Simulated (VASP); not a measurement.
# SnF4 (I4/mmm) in VASP: single point with r2SCAN

Aim: the single point of SnF4 with r2SCAN.

Everything below comes from runs of VASP 6.6.1. Logs are shortened: lines on timing, memory, paths and dates and some standing lists are left out, and cuts for length are marked.

### 1 The cell of the first run

The structure is tetragonal, space group I4/mmm (No. 139). Conventional cell: a = 4.077 Å, b = 4.077 Å, c = 7.868 Å, α = 90.00°, β = 90.00°, γ = 90.00°. Within 2.5 Å of Sn (site symmetry 4/mmm) lie 6 F at 1.89 to 2.04 Å. Within 2.5 Å of F (site symmetry 4mm) lie 1 Sn at 1.89 Å. F (site symmetry mmm) has 2 Sn at 2.04 Å and 12 F at 2.78 to 2.89 Å within 2.9 Å.

### 2 Single point, r2SCAN

Contents of POSCAR:

```
SnF4
1.0
   -2.0386100305      2.0386100305      3.9338634658
    2.0386100305     -2.0386100305      3.9338634658
    2.0386100305      2.0386100305     -3.9338634658
Sn F
1 4
Direct
    0.0000000000      0.0000000000      0.0000000000
    0.7601506442      0.7601506442      0.0000000000
    0.5000000000      0.0000000000      0.5000000000
    0.0000000000      0.5000000000      0.5000000000
    0.2398493558      0.2398493558      0.0000000000
```

Contents of INCAR.step1:

```
SYSTEM = SnF4
PREC = Accurate
ENCUT = 660
ISMEAR = 0
SIGMA = 0.02
LREAL = .False.
LASPH = .True.
NELM = 120
NBANDS = 29
GGA = PE
ALGO = Normal
EDIFF = 1E-5
LWAVE = .True.
LCHARG = .False.
GGA_COMPAT = .False.
```

Contents of INCAR.step2:

```
SYSTEM = SnF4
PREC = Accurate
ENCUT = 660
EDIFF = 1E-6
ISMEAR = 0
SIGMA = 0.02
LREAL = .False.
LASPH = .True.
NELM = 120
ALGO = Normal
ISIF = 2
LWAVE = .False.
LCHARG = .False.
METAGGA = R2SCAN
LMIXTAU = .True.
NBANDS = 29
ISTART = 1
GGA_COMPAT = .False.
```

Contents of KPOINTS:

```
regular mesh
0
Gamma
  8 8 8
  0 0 0
```

Potentials or basis: VASP PAW PBE potentials, release 64 (Sn_d, F).

On the command line:

```
> cat potpaw_PBE.64/Sn_d/POTCAR potpaw_PBE.64/F/POTCAR > POTCAR
> cp INCAR.step1 INCAR
> mpirun -np 1 vasp_std > vasp.out
> cp INCAR.step2 INCAR
> mpirun -np 1 vasp_std > vasp.out
```

OUTCAR:

```text
SYSTEM = SnF4
   PREC = Accurate
   ENCUT = 660
   EDIFF = 1E-6
   ISMEAR = 0
   LREAL = .False.
   LASPH = .True.
   NELM = 120
   ISIF = 2
   METAGGA = R2SCAN
   ISTART = 1

 ion  position               nearest neighbor table
   1  0.000  0.000  0.000-   2 1.89   5 1.89   4 2.04   3 2.04   4 2.04   3 2.04
   2  0.760  0.760  0.000-   1 1.89
   3  0.500  0.000  0.500-   1 2.04   1 2.04
   4  0.000  0.500  0.500-   1 2.04   1 2.04
   5  0.240  0.240  0.000-   1 1.89

  LATTYP: Found a body centered tetragonal cell.
 ALAT       =     4.0772200610
 C/A-ratio  =     1.9296792456

  Lattice vectors:

 A1 = (  -2.0386100305,   2.0386100305,   3.9338634658)
 A2 = (   2.0386100305,  -2.0386100305,   3.9338634658)
 A3 = (   2.0386100305,   2.0386100305,  -3.9338634658)

Analysis of symmetry for initial positions (statically):
=====================================================================
 Subroutine PRICEL returns:
 Original cell was already a primitive cell.

 Routine SETGRP: Setting up the symmetry group for a
 body centered tetragonal supercell.

 Subroutine GETGRP returns: Found 16 space group operations
 (whereof 16 operations were pure point group operations)
 out of a pool of 16 trial point group operations.

The static configuration has the point symmetry D_4h.

Analysis of symmetry for dynamics (positions and initial velocities):
=====================================================================
 Subroutine PRICEL returns:
 Original cell was already a primitive cell.

 Routine SETGRP: Setting up the symmetry group for a
 body centered tetragonal supercell.

 Subroutine GETGRP returns: Found 16 space group operations
 (whereof 16 operations were pure point group operations)
 out of a pool of 16 trial point group operations.

The dynamic configuration has the point symmetry D_4h.

 Subroutine INISYM returns: Found 16 space group operations
 (whereof 16 operations are pure point group operations),
 and found     1 'primitive' translations

----------------------------------------------------------------------------------------

                                     Primitive cell

  volume of cell :      65.3955

  direct lattice vectors                    reciprocal lattice vectors
    -2.038610031  2.038610031  3.933863466     0.000000000  0.245265152  0.127101513
     2.038610031 -2.038610031  3.933863466     0.245265152  0.000000000  0.127101513
     2.038610031  2.038610031 -3.933863466     0.245265152  0.245265152  0.000000000

[... 87 lines left out ...]
   ENCUT  =  660.0 eV  48.51 Ry    6.96 a.u.  10.22 10.22 10.22*2*pi/ulx,y,z
   NELM   =    120;   NELMIN=  2; NELMDL=  0     # of ELM steps
   EDIFF  = 0.1E-05   stopping-criterion for ELM
   LREAL  =      F    real-space projection
   EDIFFG = 0.1E-04   stopping-criterion for IOM
   NSW    =      0    number of steps for IOM
   IBRION =     -1    ionic relax: 0-MD 1-quasi-New 2-CG
   NFREE  =      0    steps in history (QN), initial steepest desc. (CG)
   ISIF   =      2    stress and relaxation
   ISYM   =      2    0-nonsym 1-usesym 2-fastsym
   POTIM  = 0.5000    time-step for ionic-motion
   TEBEG  =    0.0;   TEEND  =   0.0 temperature during run
   PSTRESS=    0.0 pullay stress
   NELECT =      42.0000    total number of electrons
   NUPDOWN=      -1.0000    fix difference up-down
   EMIN   =  10.00;   EMAX   =-10.00  energy-range for DOS
   EFERMI =   0.00;   METHOD = LEGACY
   ISMEAR =     0;   SIGMA  =   0.02  broadening in eV -4-tet -1-fermi 0-gaus
   EFERMI_NEDOS =   21; number of points for ismear=-14 and -15
   IALGO  =     38    algorithm
   IMIX   =      4    mixing-type and parameters
     AMIX     =   0.40;   BMIX     =  1.00
     AMIX_MAG =   1.60;   BMIX_MAG =  1.00
  volume/ion in A,a.u.               =      13.08        88.26
  Fermi-wavevector in a.u.,A,eV,Ry     =   1.412458  2.669158 27.144116  1.995036
  Thomas-Fermi vector in A             =   2.534204
   LORBIT       =      0    0 simple, 1 ext, 2 COOP (PROOUT), +10 PAW based schemes
   METAGGA = R2SCAN    functional components
   LHFCALC =     F    Hartree Fock is set to
   AEXX    =    0.0000 exact exchange contribution
   IVDW    =     0    specifies the selected vdW correction
   LEPSILON=     F    determine dielectric tensor
   LRPA    =     F    only Hartree local field effects (RPA)
 non-spin polarized calculation
 Gauss-broadening in eV      SIGMA  =   0.02
  energy-cutoff  :      660.00
  volume of cell :       65.40
 maximum number of plane-waves:      2536
 NGX is ok and might be reduce to    42
   NGX = 21   NGY = 21   NGZ = 21

 number of electron      41.9999996 magnetization

 Free energy of the ion-electron system (eV)
  ---------------------------------------------------
  ext. energy  EPLUGINS =         0.00000000
  ---------------------------------------------------
  free energy    TOTEN  =       -50.09822234 eV

  energy without entropy =      -50.09822234  energy(sigma->0) =      -50.09822234

 E-fermi :  -0.4812     XC(G=0): -10.3192

 val. band max:       -0.6559041061   @ k =   0.5000   0.5000   0.0000
 cond. band min:       3.5216433821   @ k =   0.0000   0.0000   0.0000
 fundamental gap:      4.1775474882
 Fermi energy:        -0.4812035328

 k-point     1 :       0.0000    0.0000    0.0000
  band No.  band energies     occupation
      1     -23.9270      2.00000
      2     -23.8752      2.00000
      3     -23.1050      2.00000
      4     -21.6651      2.00000
      5     -20.1515      2.00000
      6     -19.9840      2.00000
[... 757 lines left out ...]
     28      16.3459      0.00000
     29      17.3975      0.00000

 [... further k-points ...]
[... 5 lines left out ...]
  --------------------------------------------------------------------------------------
  -------------------------------------------------------------------------------------
  Total        0.1022349      0.1022349      0.8719963      0.0000000     -0.0000000      0.0000000
  in kB        2.5047366      2.5047366     21.3637564      0.0000000     -0.0000000      0.0000000
  external PRESSURE =       8.7910765 kB  Pullay stress =       0.0000000 kB

 VOLUME and BASIS-vectors are now :
 -----------------------------------------------------------------------------
  energy-cutoff  :      660.00
  volume of cell :       65.40
      direct lattice vectors                 reciprocal lattice vectors
    -2.038610031  2.038610031  3.933863466     0.000000000  0.245265152  0.127101513
     2.038610031 -2.038610031  3.933863466     0.245265152  0.000000000  0.127101513
     2.038610031  2.038610031 -3.933863466     0.245265152  0.245265152  0.000000000

 POSITION                                       TOTAL-FORCE (eV/Angst)
 -----------------------------------------------------------------------------------
      0.00000      0.00000      0.00000        -0.000000     -0.000000      0.000000
      0.00000      0.00000      5.98066         0.000000      0.000000     -0.306093
      0.00000      2.03861      0.00000        -0.000000     -0.000000      0.000000
      2.03861      0.00000      0.00000        -0.000000     -0.000000      0.000000
      0.00000      0.00000      1.88707        -0.000000     -0.000000      0.306093
 -----------------------------------------------------------------------------------
    total drift:                               -0.000000     -0.000000      0.000000

  FREE ENERGIE OF THE ION-ELECTRON SYSTEM (eV)
  ---------------------------------------------------
  free  energy   TOTEN  =       -50.0982223435 eV

  energy  without entropy=      -50.0982223435  energy(sigma->0) =      -50.09822234
```

Run time: 17 min. Hardware: 1 thread of Intel Xeon 8259CL, shared host; peak memory 0.36 GiB.

Results:

* Free energy: -50.0982 eV
* Pressure: 0.9 GPa
* Largest force: 0.306 eV/Å
* Band gap on the k mesh: 4.18 eV (least direct gap 4.40 eV)

Forces in eV/Å, atoms in the order of the input:
```
Sn   0.000  0.000  0.000
F    0.000  0.000 -0.306
F    0.000  0.000  0.000
F    0.000  0.000  0.000
F    0.000  0.000  0.306
```

Caveat: the PAW data sets were made with another functional, which shifts forces and pressure a little; spin-orbit coupling is left out, which moves the levels of the heavy elements. A k mesh can miss the band edges.
